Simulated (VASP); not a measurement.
# MoPd (R-3m) in VASP: a series of runs

Runs on MoPd. Level: r2SCAN. Tasks: single point.

Program: VASP 6.6.1. These are calculated values, not measurements. Logs are shortened: lines on timing, memory, paths and dates and some standing lists are left out, and cuts for length are marked.

**1. The cell of the first run**

The structure is trigonal, space group R-3m (No. 166). The conventional cell has a = 2.775 Å, b = 2.775 Å, c = 13.934 Å, α = 90.00°, β = 90.00°, γ = 120.00°. Within 3.7 Å of Mo (site symmetry -3m) lie 6 Mo at 2.78 Å and 6 Pd at 2.82 Å. Pd (site symmetry -3m) has 6 Pd at 2.78 Å and 6 Mo at 2.82 Å within 3.7 Å.

**2. Single point, r2SCAN**

File POSCAR:

```
MoPd
1.0
    4.9133890000      0.0000000000      0.0000000000
    4.1295623823      2.6623497134      0.0000000000
    4.1295623823      1.2157910355      2.3685350228
Mo Pd
1 1
Direct
    0.0000000000      0.0000000000      0.0000000000
    0.5000000000      0.5000000000      0.5000000000
```

File INCAR.step1:

```
SYSTEM = MoPd
PREC = Accurate
ENCUT = 520
ISMEAR = 1
SIGMA = 0.1
LREAL = .FALSE.
LASPH = .TRUE.
NELM = 60
NBANDS = 19
GGA = PE
ALGO = Normal
EDIFF = 1E-4
LWAVE = .TRUE.
LCHARG = .FALSE.
```

File INCAR.step2:

```
SYSTEM = MoPd
PREC = Accurate
ENCUT = 520
EDIFF = 1E-7
ISMEAR = 1
SIGMA = 0.1
LREAL = .FALSE.
LASPH = .TRUE.
NELM = 60
ALGO = Normal
ISIF = 2
LWAVE = .FALSE.
LCHARG = .FALSE.
METAGGA = R2SCAN
LMIXTAU = .TRUE.
NBANDS = 19
ISTART = 1
```

File KPOINTS:

```
Automatic mesh
0
G
  3 3 3
  0 0 0
```

Potentials or basis: VASP PAW PBE potentials, release 64 (Mo_sv, Pd).

Run with:

```console
$ cat potpaw_PBE.64/Mo_sv/POTCAR potpaw_PBE.64/Pd/POTCAR > POTCAR
$ cp INCAR.step1 INCAR
$ mpirun -np 1 vasp_std > vasp.out
$ cp INCAR.step2 INCAR
$ mpirun -np 1 vasp_std > vasp.out
```

OUTCAR:

```text
SYSTEM = MoPd
   PREC = Accurate
   ENCUT = 520
   EDIFF = 1E-7
   ISMEAR = 1
   LREAL = .FALSE.
   LASPH = .TRUE.
   NELM = 60
   ISIF = 2
   METAGGA = R2SCAN
   ISTART = 1

 ion  position               nearest neighbor table
   1  0.000  0.000  0.000-   2 2.82   2 2.82   2 2.82   2 2.82   2 2.82   2 2.82
   2  0.500  0.500  0.500-   1 2.82   1 2.82   1 2.82   1 2.82   1 2.82   1 2.82

  LATTYP: Found a trigonal (rhomboedric) cell.
 ALAT       =     4.9133890000
 COS(alpha) =     0.8404712882

  Lattice vectors:

 A1 = (   4.9133890000,   0.0000000000,   0.0000000000)
 A2 = (   4.1295623823,   2.6623497134,   0.0000000000)
 A3 = (   4.1295623823,   1.2157910355,   2.3685350228)

Analysis of symmetry for initial positions (statically):
=====================================================================
 Subroutine PRICEL returns:
 Original cell was already a primitive cell.

 Routine SETGRP: Setting up the symmetry group for a
 trigonal (rhombohedral) supercell.

 Subroutine GETGRP returns: Found 12 space group operations
 (whereof 12 operations were pure point group operations)
 out of a pool of 12 trial point group operations.

The static configuration has the point symmetry D_3d.

Analysis of symmetry for dynamics (positions and initial velocities):
=====================================================================
 Subroutine PRICEL returns:
 Original cell was already a primitive cell.

 Routine SETGRP: Setting up the symmetry group for a
 trigonal (rhombohedral) supercell.

 Subroutine GETGRP returns: Found 12 space group operations
 (whereof 12 operations were pure point group operations)
 out of a pool of 12 trial point group operations.

The dynamic configuration has the point symmetry D_3d.

 Subroutine INISYM returns: Found 12 space group operations
 (whereof 12 operations are pure point group operations),
 and found     1 'primitive' translations

----------------------------------------------------------------------------------------

                                     Primitive cell

  volume of cell :      30.9832

  direct lattice vectors                    reciprocal lattice vectors
     4.913389000  0.000000000  0.000000000     0.203525510 -0.315687787 -0.192803105
     4.129562382  2.662349713  0.000000000     0.000000000  0.375608056 -0.192803105
     4.129562382  1.215791035  2.368535023     0.000000000  0.000000000  0.422201906

  length of vectors
     4.913389000  4.913389000  4.913389000     0.422201906  0.422201906  0.422201906

  position of ions in fractional coordinates (direct lattice)
     0.000000000  0.000000000  0.000000000
     0.500000000  0.500000000  0.500000000

  ion indices of the primitive-cell ions
   primitive index   ion index
                 1           1
                 2           2

----------------------------------------------------------------------------------------

 KPOINTS: Automatic mesh

Automatic generation of k-mesh.
 Grid dimensions read from file:
 generate k-points for:    3    3    3

 Generating k-lattice:

  Cartesian coordinates                     Fractional coordinates (reciprocal lattice)
     0.067841837 -0.105229262 -0.064267702     0.333333333  0.000000000  0.000000000
     0.000000000  0.125202685 -0.064267702     0.000000000  0.333333333  0.000000000
     0.000000000  0.000000000  0.140733969     0.000000000  0.000000000  0.333333333

  Length of vectors
     0.140733969  0.140733969  0.140733969

  Shift w.r.t. Gamma in fractional coordinates (k-lattice)
     0.000000000  0.000000000  0.000000000

 Subroutine IBZKPT returns following result:
 ===========================================

 Found      6 irreducible k-points:

 Following reciprocal coordinates:
            Coordinates               Weight
  0.000000  0.000000  0.000000      1.000000
  0.333333  0.000000  0.000000      6.000000
  0.333333  0.333333  0.000000      6.000000
 -0.333333  0.333333 -0.000000      6.000000
  0.333333  0.333333  0.333333      2.000000
 -0.333333  0.333333  0.333333      6.000000
   k-points           NKPTS =      6   k-points in BZ     NKDIM =      6   number of bands    NBANDS=     19
   number of dos      NEDOS =    301   number of ions     NIONS =      2
   total plane-waves  NPLWV =  64000
   dimension x,y,z NGX =    40 NGY =   40 NGZ =   40
   dimension x,y,z NGXF=    80 NGYF=   80 NGZF=   80
   ions per type =               1   1
   NGX,Y,Z   is equivalent  to a cutoff of  13.53, 13.53, 13.53 a.u.
   NGXF,Y,Z  is equivalent  to a cutoff of  27.07, 27.07, 27.07 a.u.
 SYSTEM =  MoPd
   PREC   = accura    normal or accurate (medium, high low for compatibility)
   ISTART =      1    job   : 0-new  1-cont  2-samecut
   ICHARG =      0    charge: 1-file 2-atom 10-const
   ISPIN  =      1    spin polarized calculation?
   LNONCOLLINEAR =      F non collinear calculations
   LSORBIT =      F    spin-orbit coupling
   LASPH  =      T    aspherical Exc in radial PAW
   ENCUT  =  520.0 eV  38.22 Ry    6.18 a.u.   9.14  9.14  9.14*2*pi/ulx,y,z
   NELM   =     60;   NELMIN=  2; NELMDL=  0     # of ELM steps
   EDIFF  = 0.1E-06   stopping-criterion for ELM
   LREAL  =      F    real-space projection
   EDIFFG = 0.1E-05   stopping-criterion for IOM
   NSW    =      0    number of steps for IOM
   IBRION =     -1    ionic relax: 0-MD 1-quasi-New 2-CG
   NFREE  =      0    steps in history (QN), initial steepest desc. (CG)
   ISIF   =      2    stress and relaxation
   ISYM   =      2    0-nonsym 1-usesym 2-fastsym
   POTIM  = 0.5000    time-step for ionic-motion
   TEBEG  =    0.0;   TEEND  =   0.0 temperature during run
   PSTRESS=    0.0 pullay stress
   NELECT =      24.0000    total number of electrons
   NUPDOWN=      -1.0000    fix difference up-down
   EMIN   =  10.00;   EMAX   =-10.00  energy-range for DOS
   EFERMI =   0.00;   METHOD = LEGACY
   ISMEAR =     1;   SIGMA  =   0.10  broadening in eV -4-tet -1-fermi 0-gaus
   EFERMI_NEDOS =   21; number of points for ismear=-14 and -15
   IALGO  =     38    algorithm
   IMIX   =      4    mixing-type and parameters
     AMIX     =   0.40;   BMIX     =  1.00
     AMIX_MAG =   1.60;   BMIX_MAG =  1.00
  volume/ion in A,a.u.               =      15.49       104.54
  Fermi-wavevector in a.u.,A,eV,Ry     =   1.503499  2.841202 30.756107  2.260510
  Thomas-Fermi vector in A             =   2.614602
   LORBIT       =      0    0 simple, 1 ext, 2 COOP (PROOUT), +10 PAW based schemes
   METAGGA = R2SCAN    functional components
   LHFCALC =     F    Hartree Fock is set to
   AEXX    =    0.0000 exact exchange contribution
   IVDW    =     0    specifies the selected vdW correction
   LEPSILON=     F    determine dielectric tensor
   LRPA    =     F    only Hartree local field effects (RPA)
 non-spin polarized calculation
 Methfessel and Paxton  Order N= 1 SIGMA  =   0.10
  energy-cutoff  :      520.00
  volume of cell :       30.98
 maximum number of plane-waves:       845
 NGX is ok and might be reduce to    40
   NGX = 19   NGY = 19   NGZ = 19

 number of electron      24.0000001 magnetization

 Free energy of the ion-electron system (eV)
  ---------------------------------------------------
  ext. energy  EPLUGINS =         0.00000000
  ---------------------------------------------------
  free energy    TOTEN  =       -48.52054311 eV

  energy without entropy =      -48.51778180  energy(sigma->0) =      -48.51962268

 E-fermi :  11.0200     XC(G=0): -14.3326

 val. band max:       10.8318512796   @ k =   0.0000   0.0000   0.0000
 cond. band min:      11.0643319202   @ k =  -0.3333   0.3333   0.3333
 fundamental gap:      0.2324806406
 Fermi energy:        11.0200400660

 k-point     1 :       0.0000    0.0000    0.0000
  band No.  band energies     occupation
      1     -52.1960      2.00000
      2     -25.6776      2.00000
      3     -24.7683      2.00000
      4     -24.7683      2.00000
      5       3.4042      2.00000
      6       5.3763      2.00000
      7       8.0319      2.00000
      8       8.0319      2.00000
      9       8.3032      2.00000
     10       8.6798      2.00000
     11       8.6798      2.00000
     12      10.8319      2.02298
     13      10.8319      2.02298
     14      11.5413     -0.00000
     15      13.5584      0.00000
     16      13.5584      0.00000
     17      19.9339      0.00000
     18      25.0129      0.00000
     19      26.7461      0.00000

 k-point     2 :       0.3333    0.0000    0.0000
  band No.  band energies     occupation
      1     -52.0442      2.00000
      2     -25.7196      2.00000
      3     -25.5393      2.00000
      4     -24.9879      2.00000
      5       6.0562      2.00000
      6       6.5025      2.00000
      7       6.8756      2.00000
      8       7.7580      2.00000
      9       7.9978      2.00000
     10       8.7501      2.00000
     11       9.2058      2.00000
     12       9.8982      2.00000
     13      11.8306     -0.00000
     14      12.3995     -0.00000
     15      13.7104      0.00000
     16      17.8478      0.00000
     17      21.0951      0.00000
     18      22.9146      0.00000
     19      25.8688      0.00000

 k-point     3 :       0.3333    0.3333    0.0000
  band No.  band energies     occupation
      1     -52.0443      2.00000
      2     -25.7172      2.00000
      3     -25.5367      2.00000
      4     -24.9872      2.00000
      5       5.5120      2.00000
      6       5.8359      2.00000
      7       6.1615      2.00000
      8       8.3443      2.00000
      9       8.5533      2.00000
     10       9.1741      2.00000
     11       9.9780      2.00000
     12      10.4122      2.00000
     13      11.7973     -0.00000
     14      13.1019      0.00000
     15      13.6963      0.00000
     16      15.7417      0.00000
     17      21.9606      0.00000
     18      23.3678      0.00000
     19      25.6144      0.00000

 k-point     4 :      -0.3333    0.3333   -0.0000
  band No.  band energies     occupation
      1     -51.9671      2.00000
      2     -25.6481      2.00000
      3     -25.6458      2.00000
      4     -25.4646      2.00000
      5       6.3494      2.00000
      6       6.7770      2.00000
      7       6.9622      2.00000
      8       7.3907      2.00000
      9       7.8519      2.00000
     10       9.3288      2.00000
     11      10.4361      2.00000
     12      10.5512      2.00000
     13      11.3628     -0.00001
     14      12.8091     -0.00000
     15      18.1156      0.00000
     16      18.2448      0.00000
     17      19.9456      0.00000
     18      21.7445      0.00000
     19      23.3021      0.00000

 k-point     5 :       0.3333    0.3333    0.3333
  band No.  band energies     occupation
      1     -52.1953      2.00000
      2     -25.6886      2.00000
      3     -24.7687      2.00000
      4     -24.7687      2.00000
      5       4.3968      2.00000
      6       5.4845      2.00000
      7       7.7174      2.00000
      8       8.1339      2.00000
      9       8.1339      2.00000
     10       9.0481      2.00000
     11       9.0481      2.00000
     12       9.5077      2.00000
     13      10.4484      2.00000
     14      10.4484      2.00000
     15      13.1562      0.00000
     16      13.1562      0.00000
     17      22.8581      0.00000
     18      25.7150      0.00000
     19      27.8087      0.00000

 k-point     6 :      -0.3333    0.3333    0.3333
  band No.  band energies     occupation
      1     -52.0441      2.00000
      2     -25.7169      2.00000
      3     -25.5401      2.00000
      4     -24.9877      2.00000
      5       5.7617      2.00000
      6       6.1643      2.00000
      7       6.2567      2.00000
      8       7.9204      2.00000
      9       8.5856      2.00000
     10       8.7635      2.00000
     11       9.9899      2.00000
     12      11.0643      0.32569
     13      11.7264     -0.00000
     14      12.6745     -0.00000
     15      13.6103      0.00000
     16      14.4055      0.00000
     17      22.0789      0.00000
     18      25.7696      0.00000
     19      27.0013      0.00000

------------------------ aborting loop because EDIFF is reached ----------------------------------------

  FORCE on cell =-STRESS in cart. coord.  units (eV):
  Direction    XX          YY          ZZ          XY          YZ          ZX
  --------------------------------------------------------------------------------------
  -------------------------------------------------------------------------------------
  Total       -2.3735000     -0.2705917     -0.1454587     -0.6778778     -0.1218885     -0.4140070
  in kB     -122.7365086    -13.9926185     -7.5218448    -35.0538674     -6.3029968    -21.4087930
  external PRESSURE =     -48.0836573 kB  Pullay stress =       0.0000000 kB

 VOLUME and BASIS-vectors are now :
 -----------------------------------------------------------------------------
  energy-cutoff  :      520.00
  volume of cell :       30.98
      direct lattice vectors                 reciprocal lattice vectors
     4.913389000  0.000000000  0.000000000     0.203525510 -0.315687787 -0.192803105
     4.129562382  2.662349713  0.000000000     0.000000000  0.375608056 -0.192803105
     4.129562382  1.215791035  2.368535023     0.000000000  0.000000000  0.422201906

 POSITION                                       TOTAL-FORCE (eV/Angst)
 -----------------------------------------------------------------------------------
      0.00000      0.00000      0.00000        -0.000000      0.000000      0.000000
      6.58626      1.93907      1.18427         0.000000     -0.000000      0.000000
 -----------------------------------------------------------------------------------
    total drift:                               -0.000000      0.000000     -0.000000

  FREE ENERGIE OF THE ION-ELECTRON SYSTEM (eV)
  ---------------------------------------------------
  free  energy   TOTEN  =       -48.5205431109 eV

  energy  without entropy=      -48.5177818039  energy(sigma->0) =      -48.51962268
```

It took 2.1 min on 1 thread of AMD EPYC 7R13, shared host; peak memory 0.22 GiB.

What came out:

```
Free energy            : -48.5205 eV
Pressure               : -4.8 GPa
Band gap on the k mesh : zero (band 12 reaches 11.06 eV, above the bottom of band 13 at 10.45 eV)
```

Caveat: the k points lie up to 0.88 Å⁻¹ apart; the PAW data sets were made with another functional, which shifts forces and pressure a little.

**3. Single point, r2SCAN**

POSCAR is that of step 2.

File INCAR.step1:

```
PREC = Accurate
ENCUT = 520
ISMEAR = 1
SIGMA = 0.1
LREAL = F
LASPH = T
NELM = 60
NBANDS = 19
GGA = PE
ALGO = Normal
EDIFF = 1E-4
LWAVE = T
LCHARG = F
```

File INCAR.step2:

```
PREC = Accurate
ENCUT = 520
EDIFF = 1E-6
ISMEAR = 1
SIGMA = 0.1
LREAL = F
LASPH = T
NELM = 60
ALGO = Normal
ISIF = 2
LWAVE = F
LCHARG = F
METAGGA = R2SCAN
LMIXTAU = T
NBANDS = 19
ISTART = 1
```

File KPOINTS:

```
Automatic mesh
0
Gamma
  5 5 5
```

Potentials or basis: VASP PAW PBE potentials, release 64 (Mo_sv, Pd).

Run with:

```console
$ cat potpaw_PBE.64/Mo_sv/POTCAR potpaw_PBE.64/Pd/POTCAR > POTCAR
$ cp INCAR.step1 INCAR
$ mpirun -np 1 vasp_std > vasp.out
$ cp INCAR.step2 INCAR
$ mpirun -np 1 vasp_std > vasp.out
```

Wall time 4.4 min (1 thread of AMD EPYC 7R13, shared host); peak memory 0.23 GiB.

Results (log left out):

```
Free energy            : -48.8674 eV
Pressure               : -6.0 GPa
Band gap on the k mesh : zero (band 12 reaches 12.49 eV, above the bottom of band 13 at 10.11 eV)
```

Levels at points of the mesh, in eV from the Fermi level:
```csv
k point,band 10,band 11,band 12,band 13,band 14,band 15
"(0.00, 0.00, 0.00)",-2.31,-2.31,-0.06,-0.06,0.63,2.77
```

Caveat: the k points lie up to 0.53 Å⁻¹ apart; the PAW data sets were made with another functional, which shifts forces and pressure a little.

**4. Single point, r2SCAN**

POSCAR is that of step 3.

File INCAR.step1:

```
ALGO     = Normal         # electronic algorithm
EDIFF    = 1E-4           # SCF threshold, eV
ENCUT    = 520            # plane-wave cutoff, eV
GGA      = PE             # functional
ISMEAR   = 1              # smearing method
LASPH    = True           # aspherical terms in the spheres
LCHARG   = False          # write CHGCAR
LREAL    = False          # projectors in reciprocal space
LWAVE    = True           # write WAVECAR
NBANDS   = 19             # bands
NELM     = 100            # most SCF steps
PREC     = Accurate       # precision mode
SIGMA    = 0.1            # smearing width, eV
```

File INCAR.step2:

```
ALGO     = Normal         # electronic algorithm
EDIFF    = 1E-7           # SCF threshold, eV
ENCUT    = 520            # plane-wave cutoff, eV
ISIF     = 2              # what is computed and relaxed
ISMEAR   = 1              # smearing method
ISTART   = 1            
LASPH    = True           # aspherical terms in the spheres
LCHARG   = True           # write CHGCAR
LELF     = True           # ELF
LMIXTAU  = True         
LREAL    = False          # projectors in reciprocal space
LVHAR    = True         
LWAVE    = False          # write WAVECAR
METAGGA  = R2SCAN         # meta-GGA
NBANDS   = 19             # bands
NELM     = 100            # most SCF steps
PREC     = Accurate       # precision mode
SIGMA    = 0.1            # smearing width, eV
```

File KPOINTS:

```
k-points
0
Gamma
  7 7 7
```

Run with:

```console
$ cat potpaw_PBE.64/Mo_sv/POTCAR potpaw_PBE.64/Pd/POTCAR > POTCAR
$ cp INCAR.step1 INCAR
$ mpirun -np 1 vasp_std > vasp.out
$ cp INCAR.step2 INCAR
$ mpirun -np 1 vasp_std > vasp.out
```

Wall time 11 min (1 thread of AMD EPYC 7R13, shared host); peak memory 0.24 GiB.

It converged, with:

```
Free energy            : -48.6913 eV
Pressure               : -4.7 GPa
Band gap on the k mesh : zero (band 12 reaches 12.62 eV, above the bottom of band 13 at 10.18 eV)
```

Stress tensor (GPa, compression positive):
```
-4.94 -0.12 -0.07
-0.12 -4.58 -0.02
-0.07 -0.02 -4.56
```

Levels at points of the mesh, in eV from the Fermi level:
| k point | band 8 | band 9 | band 10 | band 11 | band 12 | band 13 | band 14 | band 15 | band 16 | band 17 |
| --- | --- | --- | --- | --- | --- | --- | --- | --- | --- | --- |
| (0.00, 0.00, 0.00) | -3.31 | -2.72 | -2.46 | -2.46 | -0.16 | -0.16 | 0.51 | 2.65 | 2.65 | 8.88 |

Caveat: the k points lie up to 0.38 Å⁻¹ apart; the PAW data sets were made with another functional, which shifts forces and pressure a little.

**5. Single point, r2SCAN**

POSCAR is that of step 4.

File INCAR.step1:

```
PREC = Accurate ; ENCUT = 520
ISMEAR = 1 ; SIGMA = 0.1
LREAL = F ; LASPH = T
NELM = 100 ; NBANDS = 19
GGA = PE ; ALGO = Normal
EDIFF = 1E-4 ; LWAVE = T
LCHARG = F
```

File INCAR.step2:

```
PREC = Accurate ; ENCUT = 520
EDIFF = 1E-7 ; ISMEAR = 1
SIGMA = 0.1 ; LREAL = F
LASPH = T ; NELM = 100
ALGO = Normal ; ISIF = 2
LWAVE = F ; LCHARG = F
METAGGA = R2SCAN ; LMIXTAU = T
NBANDS = 19 ; ISTART = 1
```

File KPOINTS:

```
regular mesh
0
Gamma
  9 9 9
```

Run with:

```console
$ cat potpaw_PBE.64/Mo_sv/POTCAR potpaw_PBE.64/Pd/POTCAR > POTCAR
$ cp INCAR.step1 INCAR
$ mpirun -np 1 vasp_std > vasp.out
$ cp INCAR.step2 INCAR
$ mpirun -np 1 vasp_std > vasp.out
```

Wall time 18 min (1 thread of AMD EPYC 7R13, shared host); peak memory 0.26 GiB.

The run converged. Its results:

| Property | Result |
| --- | --- |
| Free energy | -48.7563 eV |
| Pressure | -5.3 GPa |
| Band gap on the k mesh | zero (band 12 reaches 12.56 eV, above the bottom of band 13 at 10.20 eV) |

Stress tensor (GPa, compression positive):
```
-4.00  0.61  0.37
 0.61 -5.90  0.11
 0.37  0.11 -6.01
```

Levels at points of the mesh, in eV from the Fermi level:
| k point | band 9 | band 10 | band 11 | band 12 | band 13 | band 14 | band 15 | band 16 |
| --- | --- | --- | --- | --- | --- | --- | --- | --- |
| (0.00, 0.00, 0.00) | -2.68 | -2.42 | -2.42 | -0.08 | -0.08 | 0.55 | 2.74 | 2.74 |

Caveat: the PAW data sets were made with another functional, which shifts forces and pressure a little.

**6. Summary**

```csv
k mesh,gap on the mesh (eV),pressure (GPa)
3 × 3 × 3,none,-4.8
5 × 5 × 5,none,-6.0
7 × 7 × 7,none,-4.7
9 × 9 × 9,none,-5.3
```

Alike in all rows: task single point; level r2SCAN; potentials or basis VASP PAW PBE potentials, release 64 (Mo_sv, Pd); no spin polarisation; cell as given; cutoff (eV) 520; smearing methfessel-paxton 0.1 eV.

Caveats: some runs use coarse meshes; the PAW data sets were made with another functional, which shifts forces and pressure a little.

Absolute energies hang on the potentials; compare differences alone.
